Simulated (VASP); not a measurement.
# MgS (F-43m) in VASP: notebook

The runs below take MgS through single point, with r2SCAN.

Program: VASP 6.6.1. These are calculated values, not measurements. Logs are shortened: lines on timing, memory, paths and dates and some standing lists are left out, and cuts for length are marked.

## Step 1: The crystal as given

It takes space group F-43m (No. 216, cubic). Conventional cell: a = 5.489 Å, b = 5.489 Å, c = 5.489 Å, α = 90.00°, β = 90.00°, γ = 90.00°. Mg (site symmetry -43m) has 4 S at 2.38 Å as nearest neighbours. Around S (site symmetry -43m) lie 4 Mg at 2.38 Å.

The cell comes from a database or a generator and needn't be the stable form of this composition.

## Step 2: Single point, r2SCAN

Input file POSCAR:

```
MgS
1.0
    0.0000000000      2.7444417148      2.7444417148
    2.7444417148      0.0000000000      2.7444417148
    2.7444417148      2.7444417148      0.0000000000
Mg S
1 1
Direct
    0.0000000000      0.0000000000      0.0000000000
    0.2500000000      0.2500000000      0.2500000000
```

Input file INCAR.step1:

```
  PREC = Accurate
  ENCUT = 520
  ISMEAR = 0
  SIGMA = 0.01
  LREAL = F
  LASPH = T
  NELM = 60
  NBANDS = 11
  GGA = PE
  ALGO = Normal
  EDIFF = 1E-4
  LWAVE = T
  LCHARG = F
```

Input file INCAR.step2:

```
  PREC = Accurate
  ENCUT = 520
  EDIFF = 1E-7
  ISMEAR = 0
  SIGMA = 0.01
  LREAL = F
  LASPH = T
  NELM = 60
  ALGO = Normal
  ISIF = 2
  LWAVE = F
  LCHARG = T
  METAGGA = R2SCAN
  LMIXTAU = T
  LELF = T
  LVHAR = T
  NBANDS = 11
  ISTART = 1
```

Input file KPOINTS:

```
regular mesh
0
Gamma
  6 6 6
```

Potentials or basis: VASP PAW PBE potentials, release 64 (Mg, S).

Run with:

```
> cat potpaw_PBE.64/Mg/POTCAR potpaw_PBE.64/S/POTCAR > POTCAR
> cp INCAR.step1 INCAR
> mpirun -np 1 vasp_std > vasp.out
> cp INCAR.step2 INCAR
> mpirun -np 1 vasp_std > vasp.out
```

OUTCAR:

```text
PREC = Accurate
   ENCUT = 520
   EDIFF = 1E-7
   ISMEAR = 0
   LREAL = F
   LASPH = T
   NELM = 60
   ISIF = 2
   METAGGA = R2SCAN
   ISTART = 1

 ion  position               nearest neighbor table
   1  0.000  0.000  0.000-   2 2.38   2 2.38   2 2.38   2 2.38
   2  0.250  0.250  0.250-   1 2.38   1 2.38   1 2.38   1 2.38

  LATTYP: Found a face centered cubic cell.
 ALAT       =     5.4888834296

  Lattice vectors:

 A1 = (   0.0000000000,   2.7444417148,   2.7444417148)
 A2 = (   2.7444417148,   0.0000000000,   2.7444417148)
 A3 = (   2.7444417148,   2.7444417148,   0.0000000000)

Analysis of symmetry for initial positions (statically):
=====================================================================
 Subroutine PRICEL returns:
 Original cell was already a primitive cell.

 Routine SETGRP: Setting up the symmetry group for a
 face centered cubic supercell.

 Subroutine GETGRP returns: Found 24 space group operations
 (whereof 24 operations were pure point group operations)
 out of a pool of 48 trial point group operations.

The static configuration has the point symmetry T_d .

Analysis of symmetry for dynamics (positions and initial velocities):
=====================================================================
 Subroutine PRICEL returns:
 Original cell was already a primitive cell.

 Routine SETGRP: Setting up the symmetry group for a
 face centered cubic supercell.

 Subroutine GETGRP returns: Found 24 space group operations
 (whereof 24 operations were pure point group operations)
 out of a pool of 48 trial point group operations.

The dynamic configuration has the point symmetry T_d .

 Subroutine INISYM returns: Found 24 space group operations
 (whereof 24 operations are pure point group operations),
 and found     1 'primitive' translations

----------------------------------------------------------------------------------------

                                     Primitive cell

  volume of cell :      41.3421

  direct lattice vectors                    reciprocal lattice vectors
     0.000000000  2.744441715  2.744441715    -0.182186416  0.182186416  0.182186416
     2.744441715  0.000000000  2.744441715     0.182186416 -0.182186416  0.182186416
     2.744441715  2.744441715  0.000000000     0.182186416  0.182186416 -0.182186416

  length of vectors
     3.881226694  3.881226694  3.881226694     0.315556129  0.315556129  0.315556129

  position of ions in fractional coordinates (direct lattice)
     0.000000000  0.000000000  0.000000000
     0.250000000  0.250000000  0.250000000

  ion indices of the primitive-cell ions
   primitive index   ion index
                 1           1
                 2           2

----------------------------------------------------------------------------------------

 KPOINTS: regular mesh

Automatic generation of k-mesh.
 Grid dimensions read from file:
 generate k-points for:    6    6    6

 Generating k-lattice:

  Cartesian coordinates                     Fractional coordinates (reciprocal lattice)
    -0.030364403  0.030364403  0.030364403     0.166666667  0.000000000  0.000000000
     0.030364403 -0.030364403  0.030364403     0.000000000  0.166666667  0.000000000
     0.030364403  0.030364403 -0.030364403     0.000000000  0.000000000  0.166666667

  Length of vectors
     0.052592688  0.052592688  0.052592688

  Shift w.r.t. Gamma in fractional coordinates (k-lattice)
     0.000000000  0.000000000  0.000000000

 Subroutine IBZKPT returns following result:
 ===========================================

 Found     16 irreducible k-points:

 Following reciprocal coordinates:
            Coordinates               Weight
  0.000000  0.000000  0.000000      1.000000
  0.166667  0.000000  0.000000      8.000000
  0.333333  0.000000  0.000000      8.000000
  0.500000  0.000000  0.000000      4.000000
  0.166667  0.166667  0.000000      6.000000
  0.333333  0.166667  0.000000     24.000000
[... 8 lines left out ...]
 -0.333333  0.333333  0.166667     24.000000
 -0.333333  0.500000  0.166667     12.000000
   k-points           NKPTS =     16   k-points in BZ     NKDIM =     16   number of bands    NBANDS=     11
   number of dos      NEDOS =    301   number of ions     NIONS =      2
   total plane-waves  NPLWV =  27000
   dimension x,y,z NGX =    30 NGY =   30 NGZ =   30
   dimension x,y,z NGXF=    60 NGYF=   60 NGZF=   60
   ions per type =               1   1
   NGX,Y,Z   is equivalent  to a cutoff of  12.85, 12.85, 12.85 a.u.
   NGXF,Y,Z  is equivalent  to a cutoff of  25.70, 25.70, 25.70 a.u.
 SYSTEM =  unknown system
   PREC   = accura    normal or accurate (medium, high low for compatibility)
   ISTART =      1    job   : 0-new  1-cont  2-samecut
   ICHARG =      0    charge: 1-file 2-atom 10-const
   ISPIN  =      1    spin polarized calculation?
   LNONCOLLINEAR =      F non collinear calculations
   LSORBIT =      F    spin-orbit coupling
   LASPH  =      T    aspherical Exc in radial PAW
   ENCUT  =  520.0 eV  38.22 Ry    6.18 a.u.   7.22  7.22  7.22*2*pi/ulx,y,z
   NELM   =     60;   NELMIN=  2; NELMDL=  0     # of ELM steps
   EDIFF  = 0.1E-06   stopping-criterion for ELM
   LREAL  =      F    real-space projection
   EDIFFG = 0.1E-05   stopping-criterion for IOM
   NSW    =      0    number of steps for IOM
   IBRION =     -1    ionic relax: 0-MD 1-quasi-New 2-CG
   NFREE  =      0    steps in history (QN), initial steepest desc. (CG)
   ISIF   =      2    stress and relaxation
   ISYM   =      2    0-nonsym 1-usesym 2-fastsym
   POTIM  = 0.5000    time-step for ionic-motion
   TEBEG  =    0.0;   TEEND  =   0.0 temperature during run
   PSTRESS=    0.0 pullay stress
   NELECT =       8.0000    total number of electrons
   NUPDOWN=      -1.0000    fix difference up-down
   EMIN   =  10.00;   EMAX   =-10.00  energy-range for DOS
   EFERMI =   0.00;   METHOD = LEGACY
   ISMEAR =     0;   SIGMA  =   0.01  broadening in eV -4-tet -1-fermi 0-gaus
   EFERMI_NEDOS =   21; number of points for ismear=-14 and -15
   IALGO  =     38    algorithm
   IMIX   =      4    mixing-type and parameters
     AMIX     =   0.40;   BMIX     =  1.00
     AMIX_MAG =   1.60;   BMIX_MAG =  1.00
  volume/ion in A,a.u.               =      20.67       139.49
  Fermi-wavevector in a.u.,A,eV,Ry     =   0.946907  1.789395 12.199440  0.896634
  Thomas-Fermi vector in A             =   2.074950
   LORBIT       =      0    0 simple, 1 ext, 2 COOP (PROOUT), +10 PAW based schemes
   METAGGA = R2SCAN    functional components
   LHFCALC =     F    Hartree Fock is set to
   AEXX    =    0.0000 exact exchange contribution
   IVDW    =     0    specifies the selected vdW correction
   LEPSILON=     F    determine dielectric tensor
   LRPA    =     F    only Hartree local field effects (RPA)
 non-spin polarized calculation
 Gauss-broadening in eV      SIGMA  =   0.01
  energy-cutoff  :      520.00
  volume of cell :       41.34
 maximum number of plane-waves:      1139
 NGX is ok and might be reduce to    30
   NGX = 15   NGY = 15   NGZ = 15

 number of electron       7.9999998 magnetization

 Free energy of the ion-electron system (eV)
  ---------------------------------------------------
  ext. energy  EPLUGINS =         0.00000000
  ---------------------------------------------------
  free energy    TOTEN  =       -15.37824220 eV

  energy without entropy =      -15.37824220  energy(sigma->0) =      -15.37824220

 E-fermi :   1.4836     XC(G=0):  -9.1544

 val. band max:        1.3771053225   @ k =   0.0000   0.0000   0.0000
 cond. band min:       5.6155210821   @ k =   0.5000   0.5000   0.0000
 fundamental gap:      4.2384157596
 Fermi energy:         1.4835689549

 k-point     1 :       0.0000    0.0000    0.0000
  band No.  band energies     occupation
      1     -10.6983      2.00000
      2       1.3771      2.00000
      3       1.3771      2.00000
      4       1.3771      2.00000
      5       6.0214      0.00000
      6      10.2099      0.00000
      7      10.2099      0.00000
      8      10.2099      0.00000
      9      13.0234      0.00000
     10      13.0234      0.00000
     11      16.7550      0.00000

 k-point     2 :       0.1667    0.0000    0.0000
  band No.  band energies     occupation
      1     -10.5132      2.00000
      2       0.2436      2.00000
      3       1.2783      2.00000
      4       1.2783      2.00000
      5       7.0226      0.00000
      6      10.0438      0.00000
      7      10.4833      0.00000
      8      10.4833      0.00000
      9      12.4206      0.00000
     10      12.4206      0.00000
     11      15.4604      0.00000

 k-point     3 :       0.3333    0.0000    0.0000
  band No.  band energies     occupation
      1     -10.0935      2.00000
      2      -1.3988      2.00000
      3       1.0988      2.00000
      4       1.0988      2.00000
      5       7.5900      0.00000
      6      10.0597      0.00000
      7      10.0597      0.00000
      8      10.7271      0.00000
      9      13.5951      0.00000
     10      13.5951      0.00000
     11      14.9056      0.00000

 k-point     4 :       0.5000    0.0000    0.0000
  band No.  band energies     occupation
      1      -9.8502      2.00000
      2      -2.1078      2.00000
      3       1.0168      2.00000
      4       1.0168      2.00000
      5       7.5150      0.00000
      6       9.7130      0.00000
      7       9.7130      0.00000
      8      11.1241      0.00000
      9      15.6160      0.00000
     10      15.6160      0.00000
     11      16.0321      0.00000

 k-point     5 :       0.1667    0.1667    0.0000
  band No.  band energies     occupation
      1     -10.4518      2.00000
      2       0.2992      2.00000
      3       1.0364      2.00000
      4       1.0364      2.00000
      5       7.3071      0.00000
      6       9.3631      0.00000
      7      10.9512      0.00000
      8      11.0568      0.00000
      9      11.0568      0.00000
     10      13.5368      0.00000
     11      17.5905      0.00000
[... 99 lines left out ...]
 k-point    13 :       0.5000    0.5000    0.0000
  band No.  band energies     occupation
      1      -9.5732      2.00000
      2      -1.7233      2.00000
      3       0.2121      2.00000
      4       0.2121      2.00000
      5       5.6155      0.00000
      6       7.7483      0.00000
      7      14.5182      0.00000
      8      15.4432      0.00000
      9      15.4432      0.00000
     10      16.3709      0.00000
     11      16.4883      0.00000

 k-point    14 :       0.5000    0.3333    0.1667
  band No.  band energies     occupation
      1      -9.8041      2.00000
      2      -1.2945      2.00000
      3      -0.0972      2.00000
      4       0.5998      2.00000
      5       7.6665      0.00000
      6       9.4339      0.00000
      7       9.9437      0.00000
      8      12.3317      0.00000
      9      13.2747      0.00000
     10      16.5362      0.00000
     11      17.2057      0.00000

 k-point    15 :      -0.3333    0.3333    0.1667
  band No.  band energies     occupation
      1      -9.6380      2.00000
      2      -1.4260      2.00000
      3      -0.4878      2.00000
      4       0.3683      2.00000
      5       7.6937      0.00000
      6       9.4365      0.00000
      7      10.9422      0.00000
      8      11.7079      0.00000
      9      13.9884      0.00000
     10      15.9982      0.00000
     11      17.1396      0.00000

 k-point    16 :      -0.3333    0.5000    0.1667
  band No.  band energies     occupation
      1      -9.5644      2.00000
      2      -1.3665      2.00000
      3      -0.3838      2.00000
      4      -0.0487      2.00000
      5       6.8302      0.00000
      6       9.1060      0.00000
      7      11.9100      0.00000
      8      12.1044      0.00000
      9      15.7676      0.00000
     10      16.4956      0.00000
     11      16.9132      0.00000

------------------------ aborting loop because EDIFF is reached ----------------------------------------

  FORCE on cell =-STRESS in cart. coord.  units (eV):
  Direction    XX          YY          ZZ          XY          YZ          ZX
  --------------------------------------------------------------------------------------
  -------------------------------------------------------------------------------------
  Total        1.6675047      1.6675047      1.6675047     -0.0000000      0.0000000     -0.0000000
  in kB       64.6227776     64.6227776     64.6227776     -0.0000000      0.0000000     -0.0000000
  external PRESSURE =      64.6227776 kB  Pullay stress =       0.0000000 kB

 VOLUME and BASIS-vectors are now :
 -----------------------------------------------------------------------------
  energy-cutoff  :      520.00
  volume of cell :       41.34
      direct lattice vectors                 reciprocal lattice vectors
     0.000000000  2.744441715  2.744441715    -0.182186416  0.182186416  0.182186416
     2.744441715  0.000000000  2.744441715     0.182186416 -0.182186416  0.182186416
     2.744441715  2.744441715  0.000000000     0.182186416  0.182186416 -0.182186416

 POSITION                                       TOTAL-FORCE (eV/Angst)
 -----------------------------------------------------------------------------------
      0.00000      0.00000      0.00000         0.000000      0.000000      0.000000
      1.37222      1.37222      1.37222        -0.000000     -0.000000     -0.000000
 -----------------------------------------------------------------------------------
    total drift:                                0.000001      0.000001      0.000001

  FREE ENERGIE OF THE ION-ELECTRON SYSTEM (eV)
  ---------------------------------------------------
  free  energy   TOTEN  =       -15.3782422032 eV

  energy  without entropy=      -15.3782422032  energy(sigma->0) =      -15.37824220
```

Wall time 58 s (1 thread of AMD EPYC 7R43 (Zen 3), shared host); peak memory 0.13 GiB.

Results:

| Property | Result |
| --- | --- |
| Free energy | -15.3782 eV |
| Pressure | 6.5 GPa |
| Band gap on the k mesh | 4.24 eV, indirect (least direct gap 4.64 eV) |

Levels at points of the mesh, in eV from the valence-band top:
```tsv
k point	band 1	band 2	band 3	band 4	band 5	band 6	band 7	band 8
(0.00, 0.00, 0.00)	-12.08	0.00	0.00	0.00	4.64	8.83	8.83	8.83
(0.50, 0.00, 0.00)	-11.23	-3.48	-0.36	-0.36	6.14	8.34	8.34	9.75
(0.50, 0.50, 0.00)	-10.95	-3.10	-1.17	-1.17	4.24	6.37	13.14	14.07
```

Caveat: the PAW data sets were made with another functional, which shifts forces and pressure a little.

## Step 3: Single point, r2SCAN

This run uses another cell than the first one, of 23.62 Å³/atom, 1.143 times its volume.

Input file POSCAR:

```
MgS
1.0
    0.0000000000      2.8693574965      2.8693574965
    2.8693574965      0.0000000000      2.8693574965
    2.8693574965      2.8693574965      0.0000000000
Mg S
1 1
Direct
    0.0000000000      0.0000000000      0.0000000000
    0.2500000000      0.2500000000      0.2500000000
```

Input file INCAR.step1:

```
ALGO = Normal ; EDIFF = 1E-4
ENCUT = 520 ; GGA = PE
ISMEAR = 0 ; LASPH = T
LCHARG = F ; LREAL = F
LWAVE = T ; NBANDS = 11
NELM = 80 ; PREC = Accurate
SIGMA = 0.01
```

Input file INCAR.step2:

```
ALGO = Normal ; EDIFF = 1E-6
ENCUT = 520 ; ISIF = 2
ISMEAR = 0 ; ISTART = 1
LASPH = T ; LCHARG = F
LMIXTAU = T ; LREAL = F
LWAVE = F ; METAGGA = R2SCAN
NBANDS = 11 ; NELM = 80
PREC = Accurate ; SIGMA = 0.01
```

Input file KPOINTS:

```
k-points
0
Gamma
  6 6 6
```

Potentials or basis: VASP PAW PBE potentials, release 64 (Mg, S).

Run with:

```
> cat potpaw_PBE.64/Mg/POTCAR potpaw_PBE.64/S/POTCAR > POTCAR
> cp INCAR.step1 INCAR
> mpirun -np 1 vasp_std > vasp.out
> cp INCAR.step2 INCAR
> mpirun -np 1 vasp_std > vasp.out
```

It took 53 s on 1 thread of AMD EPYC 7R43 (Zen 3), shared host; peak memory 0.13 GiB.

Results (log left out):

- Free energy: -15.4338 eV
- Pressure: -2.5 GPa
- Band gap on the k mesh: 3.92 eV, direct

Levels at points of the mesh, in eV from the valence-band top:
| k point | band 1 | band 2 | band 3 | band 4 | band 5 | band 6 | band 7 | band 8 | band 9 |
| --- | --- | --- | --- | --- | --- | --- | --- | --- | --- |
| (0.00, 0.00, 0.00) | -11.61 | 0.00 | 0.00 | 0.00 | 3.92 | 8.49 | 8.49 | 8.49 | 11.37 |
| (0.50, 0.00, 0.00) | -10.97 | -3.01 | -0.32 | -0.32 | 5.64 | 8.15 | 8.15 | 9.06 | 13.49 |
| (0.50, 0.50, 0.00) | -10.76 | -2.70 | -1.00 | -1.00 | 4.34 | 6.20 | 11.73 | 12.93 | 12.93 |

Caveat: the PAW data sets were made with another functional, which shifts forces and pressure a little.
